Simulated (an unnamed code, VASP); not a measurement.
# CsCdCl3 in two plane-wave programs

Aim: how closely do two programs agree when they are given the same cell, functional and k mesh? The cell is taken from a series of runs on this material, whose earlier steps may have relaxed, scaled, displaced or heated it; both programs get it as it stands.

Program: the unnamed code. Level of theory: plane waves, with VASP 6.6.1 beside it; PBE. Results are calculated unless marked as measured.

## (1) The structure

The structure is hexagonal, space group P6_3/mmc (No. 194). The conventional cell has a = 7.418 Å, b = 7.418 Å, c = 18.390 Å, α = 90.00°, β = 90.00°, γ = 120.00°. Nearest to Cs lie 12 Cl at 3.69 to 3.87 Å. Nearest to Cs lie 12 Cl at 3.71 to 3.73 Å. Cd has 6 Cl at 2.59 Å nearest. Cd has 6 Cl at 2.63 Å nearest. Nearest to Cl lie 2 Cd at 2.59 Å and 4 Cs at 3.69 to 3.71 Å. Nearest to Cl lie 2 Cd at 2.59 to 2.63 Å and 4 Cs at 3.71 to 3.87 Å. Farther neighbours and most contacts between anions are not listed.

## (2) the unnamed code: single point, PBE

Unnamed-code runs on PAW files that the input asks for by source.

A single point takes one fixed geometry, so differences don't come from the geometry; what else differs is listed under the comparison.

input.yaml reads:

```yaml
crystal:
  lattice:
    - [7.418, 0.0, 0.0]
    - [-3.709, 6.4241764453, 0.0]
    - [0.0, 0.0, 18.39]
  atoms:
    - { symbol: Cs, position: [0.3333333333, 0.6666666667, 0.091] }
    - { symbol: Cs, position: [0.6666666667, 0.3333333333, 0.591] }
    - { symbol: Cs, position: [0.3333333333, 0.6666666667, 0.409] }
    - { symbol: Cs, position: [0.6666666667, 0.3333333333, 0.909] }
    - { symbol: Cs, position: [0.0, 0.0, 0.25] }
    - { symbol: Cs, position: [0.0, 0.0, 0.75] }
    - { symbol: Cd, position: [0.3333333333, 0.6666666667, 0.838] }
    - { symbol: Cd, position: [0.6666666667, 0.3333333333, 0.338] }
    - { symbol: Cd, position: [0.3333333333, 0.6666666667, 0.662] }
    - { symbol: Cd, position: [0.6666666667, 0.3333333333, 0.162] }
    - { symbol: Cd, position: [0.0, 0.0, 0.0] }
    - { symbol: Cd, position: [0.0, 0.0, 0.5] }
    - { symbol: Cl, position: [0.509, 0.018, 0.25] }
    - { symbol: Cl, position: [0.491, 0.509, 0.75] }
    - { symbol: Cl, position: [0.982, 0.491, 0.25] }
    - { symbol: Cl, position: [0.491, 0.982, 0.75] }
    - { symbol: Cl, position: [0.509, 0.491, 0.25] }
    - { symbol: Cl, position: [0.018, 0.509, 0.75] }
    - { symbol: Cl, position: [0.834, 0.668, 0.0838] }
    - { symbol: Cl, position: [0.166, 0.834, 0.5838] }
    - { symbol: Cl, position: [0.332, 0.166, 0.0838] }
    - { symbol: Cl, position: [0.166, 0.332, 0.5838] }
    - { symbol: Cl, position: [0.834, 0.166, 0.0838] }
    - { symbol: Cl, position: [0.668, 0.834, 0.5838] }
    - { symbol: Cl, position: [0.332, 0.166, 0.4162] }
    - { symbol: Cl, position: [0.166, 0.834, 0.9162] }
    - { symbol: Cl, position: [0.834, 0.668, 0.4162] }
    - { symbol: Cl, position: [0.668, 0.834, 0.9162] }
    - { symbol: Cl, position: [0.834, 0.166, 0.4162] }
    - { symbol: Cl, position: [0.166, 0.332, 0.9162] }
kpoints:
  mp_grid: { grid: [3, 3, 2] }
scf:
  occupations: { method: fermi_dirac, width: 0.02 }
  n_extra_bands: 19
hamiltonian:
  xc: pbe
  pseudopotentials: { kind: paw, source: dft }
output:
  forces: true
  core_levels:
    shells: { Cs: ["3d"], Cl: ["2p"], Cd: ["3d"] }
    counted_from: conduction_bottom
    add_spin: false
basis:
  ecutwfc: 350
```

On the command line:

```bash
$ dft run input.yaml --threads 4 --pin off --max-ram 10240MiB --backend cpu --events-out ev --progress --plain --runs-dir out
```

Numbers of over 12 decimals in the logs are rounded to 6 here.

The program printed:

```text
Warning: basis.ecutwfc = 350 eV is below the records' recommended 660 eV, and the density's cutoff is lower with it unless basis.ecutrho_ratio is high enough to keep the records' density cutoff: compare with a run at a higher cutoff
scf.n_extra_bands = 19 over 150 filled bands (N_el = 300.0): the run solves 169 bands
Engine: dft, x86_64-unknown-linux-gnu
Pseudopotentials: kind: paw
Pseudopotential: Cs, paw, valence charge 9, recommended cutoff 520 eV (normal), Cs.paw
Pseudopotential: Cd, paw, valence charge 20, recommended cutoff 520 eV (normal), Cd.paw
Pseudopotential: Cl, paw, valence charge 7, recommended cutoff 660 eV (normal), Cl.paw
Functional definition: PBE
  parameter kappa = 0.804
  parameter beta = 0.066725
  exchange = pbe_x(kappa = kappa, mu = beta*pi^2/3)
  correlation = pbe_c(beta = beta)
Crystal: 30 atoms, lattice volume = 876.367 Å³
Basis set: ecut = 350 eV, 12993 PW (Γ), exchange–correlation on 96×96×240 points (8 copies of the dense FFT grid, shifted against one another)
Bands: 169, of which v1, the nominal top of the filled ones, is band 150 counted from 1 (149 counted from 0)
Symmetry: 24 space group operations
Space group: P63/mmc (ITA 194), of the structure as read, at distance tolerance 9.6e-5 Å
k-points: 6 of 18
Non-local potential: Cs, projectors of the file, l = 0: 3, l = 1: 2, l = 2: 2, l = 3: 3
Non-local potential: Cd, projectors of the file, l = 0: 3, l = 1: 3, l = 2: 2, l = 3: 2
Non-local potential: Cl, projectors of the file, l = 0: 2, l = 1: 2, l = 2: 2, l = 3: 1
PAW form: soft (Blöchl's): semilocal exchange-correlation on the pseudo side does not see the compensation charge
PAW one-centre angular grid: Cs, 194 points (default); XC on 64 Gauss nodes
PAW one-centre angular grid: Cd, 590 points (default); XC on 64 Gauss nodes
PAW one-centre angular grid: Cl, 194 points (default); XC on 64 Gauss nodes
Initial density: superposition of atomic densities (chi_scale 0.1, normalization cell, long waves kept (reshape's long-wave potential 0.01 eV rms))
Initial wavefunctions: pseudopotential atomic-orbital guess
Functional: x = pbe(κ = 0.804, μ = 0.219515), c = pbe(β = 0.066725)
SCF iter   1: F=—  HF=-103195.572592 eV  |F-HF|=—  |Δ(HF+E_count)|=         —  Δρ=6.43e-2  dr2=4.13e1  ethr=3.10e-3  ⟨swp⟩=16.3  Hψ=7226  notcnv=0  defer=15
preconditioner: auto → Resta (q_TF=auto, 2.282 Å⁻¹)  ε∞=3.8  [insulator: Δε(μ)=1.793 eV  Ē_g=11.542 eV  σ=0.020 eV  W_gap=1.00  n_scr=186 (ndim 8)  ℏωp=19.4 eV  f_vac=0.016  D(μ)=0.00/eV (n_scr^D=0)  ε∞_Penn≈3.8]
SCF iter   2: F=—  HF=-103182.169363 eV  |F-HF|=—  |Δ(HF+E_count)|=    1.34e1  Δρ=2.21e-2  dr2=4.73e0  ethr=3.10e-3  ⟨swp⟩=4.0  Hψ=2262  notcnv=0  defer=86
SCF iter   3: F=—  HF=-103180.485218 eV  |F-HF|=—  |Δ(HF+E_count)|=    1.68e0  Δρ=8.82e-3  dr2=9.22e-1  ethr=1.58e-3  ⟨swp⟩=3.8  Hψ=2335  notcnv=0  defer=86
SCF iter   4: F=—  HF=-103180.144228 eV  |F-HF|=—  |Δ(HF+E_count)|=   3.41e-1  Δρ=1.74e-3  dr2=4.58e-2  ethr=3.07e-4  ⟨swp⟩=4.5  Hψ=2535  notcnv=0  defer=82
SCF iter   5: F=—  HF=-103180.146055 eV  |F-HF|=—  |Δ(HF+E_count)|=   1.83e-3  Δρ=3.49e-4  dr2=8.38e-4  ethr=1.53e-5  ⟨swp⟩=4.0  Hψ=2139  notcnv=0  defer=82
SCF iter   6: F=—  HF=-103180.146632 eV  |F-HF|=—  |Δ(HF+E_count)|=   5.76e-4  Δρ=1.40e-4  dr2=1.39e-4  ethr=2.79e-7  ⟨swp⟩=3.0  Hψ=2493  notcnv=0  defer=82
SCF iter   7: F=—  HF=-103180.146692 eV  |F-HF|=—  |Δ(HF+E_count)|=   6.04e-5  Δρ=3.98e-5  dr2=1.18e-5  ethr=4.65e-8  ⟨swp⟩=2.8  Hψ=2109  notcnv=0  defer=82
SCF iter   8: F=—  HF=-103180.145569 eV  |F-HF|=—  |Δ(HF+E_count)|=   1.12e-3  Δρ=1.15e-5  dr2=1.21e-6  ethr=3.92e-9  ⟨swp⟩=3.0  Hψ=2378  notcnv=0  defer=82
SCF iter   9: F=—  HF=-103180.145570 eV  |F-HF|=—  |Δ(HF+E_count)|=   1.01e-6  Δρ=4.57e-6  dr2=2.22e-7  ethr=4.02e-10  ⟨swp⟩=2.8  Hψ=2153  notcnv=0  defer=82
SCF iter  10: F=-103180.145570 eV  HF=-103180.145570 eV  |F-HF|=7.36e-9  |Δ(HF+E_count)|=   5.78e-8  Δρ=9.07e-7  dr2=1.27e-8  ethr=3.33e-11  ⟨swp⟩=29.5  Hψ=9921  notcnv=0
SCF 1 converged in 10 iterations: F = -103180.145570 eV  dr2 = 1.27e-8
  greatest PAW one-centre occupation: 1.001 electrons in one spin orbital (limit 2), on the Cd atom at site 9 (counted from 0), in its partial waves of l = 0
── core hole 1/6: 3d of Cs 0 ──
── 3d of Cs 0: 725.676 eV over the cell without the hole, in 25 iterations ──
── core hole 2/6: 3d of Cs 4 ──
── 3d of Cs 4: 725.672 eV over the cell without the hole, in 19 iterations ──
── core hole 3/6: 3d of Cd 6 ──
── 3d of Cd 6: 405.288 eV over the cell without the hole, in 23 iterations ──
── core hole 4/6: 3d of Cd 10 ──
── 3d of Cd 10: 405.103 eV over the cell without the hole, in 23 iterations ──
── core hole 5/6: 2p of Cl 12 ──
── 2p of Cl 12: 199.435 eV over the cell without the hole, in 16 iterations ──
── core hole 6/6: 2p of Cl 18 ──
── 2p of Cl 18: 199.172 eV over the cell without the hole, in 19 iterations ──
[...]
atom  15  Cl     0.48655838     0.28091461     0.00000000
  atom  16  Cl     0.00000000     0.56182922     0.00000000
  atom  17  Cl    -0.48655838     0.28091461     0.00000000
  atom  18  Cl    -0.48655838    -0.28091461     0.00000000
  atom  19  Cl     0.00000000     0.15027256    -0.14925486
  atom  20  Cl    -0.13013986     0.07513628    -0.14925486
  atom  21  Cl    -0.13013986    -0.07513628    -0.14925486
  atom  22  Cl     0.00000000    -0.15027256    -0.14925486
  atom  23  Cl     0.13013986    -0.07513628    -0.14925486
  atom  24  Cl     0.13013986     0.07513628    -0.14925486
  atom  25  Cl    -0.13013986    -0.07513628     0.14925486
  atom  26  Cl    -0.13013986     0.07513628     0.14925486
  atom  27  Cl     0.00000000     0.15027256     0.14925486
  atom  28  Cl     0.13013986     0.07513628     0.14925486
  atom  29  Cl     0.13013986    -0.07513628     0.14925486
  atom  30  Cl     0.00000000    -0.15027256     0.14925486
  max |Σ_I F_I| component: 2.50e-16 eV/Å
--- Band table (eV; the first three rows and the last of 6) ---
  k-point 0: bands = [... 146 lower, 3.4144, 3.4144, 3.5113, 3.5113, 6.1881, 6.4052, 7.9625, 8.0756, ... 15 higher]
  k-point 1: bands = [... 146 lower, 3.4716, 3.4716, 3.4716, 3.4716, 6.3035, 6.3035, 7.9926, 7.9926, ... 15 higher]
  k-point 2: bands = [... 146 lower, 3.2292, 3.3058, 3.4127, 3.5037, 7.2160, 7.2931, 8.4888, 8.4987, ... 15 higher]
  k-point 5: bands = [... 146 lower, 3.1804, 3.1804, 3.2439, 3.2439, 8.2082, 8.2082, 8.5944, 8.5944, ... 15 higher]
--- Core levels from the conduction bottom, as differences alone (as output.core_levels.counted_from types it; a hole's nearest image at 7.4 Å) ---
  the holes have no spin, as output.core_levels.add_spin types it
  atom         alike  shell      binding/eV   shift/eV difference/eV images/eV   SCF
  Cs 0             4     3d               –     +0.000       725.676         –    25
  Cs 4             2     3d               –     -0.003       725.672         –    19
  Cd 6             4     3d               –     +0.000       405.288         –    23
  Cd 10            2     3d               –     -0.185       405.103         –    23
  Cl 12            6     2p               –     +0.000       199.435         –    16
  Cl 18           12     2p               –     -0.264       199.172         –    19
  the dataset of Cs with a 3d hole: scattering error 0.014 eV; free atom: scalar-relativistic, large components (the file's core density is near none of the free atoms compared)
  the two lines of Cs's 3d: 3d3/2 +8.338 eV and 3d5/2 -5.559 eV off its levels, 2 : 3 in strength
  the dataset of Cd with a 3d hole: scattering error 0.001 eV; free atom: Dirac core, large and small components
  the two lines of Cd's 3d: 3d3/2 +4.046 eV and 3d5/2 -2.697 eV off its levels, 2 : 3 in strength
  the dataset of Cl with a 2p hole: scattering error 0.001 eV; free atom: scalar-relativistic, large components
  the two lines of Cl's 2p: 2p1/2 +1.086 eV and 2p3/2 -0.543 eV off its levels, 1 : 2 in strength
```

It took 10 min on 4 threads of Intel Xeon at 2.50GHz (Skylake/Cascade Lake), shared host; peak memory 3 GiB.

(Continued in part 2 of 2.)

[Lines on the potential files, build, host, timing and source positions are cut from VASP's logs without a mark.]

[Logs are printed without paths, hosts, clocks, repeated set-up lines and the standing remarks that a program may print on its own settings, such as how far it seeks lower states.]

[Hosts, paths, dates, database ids (printed as entryN), source tags and the programs' standing remarks are cut or masked in the printed files.]

[VASP runs that did not converge can be left out without a line of their own.]
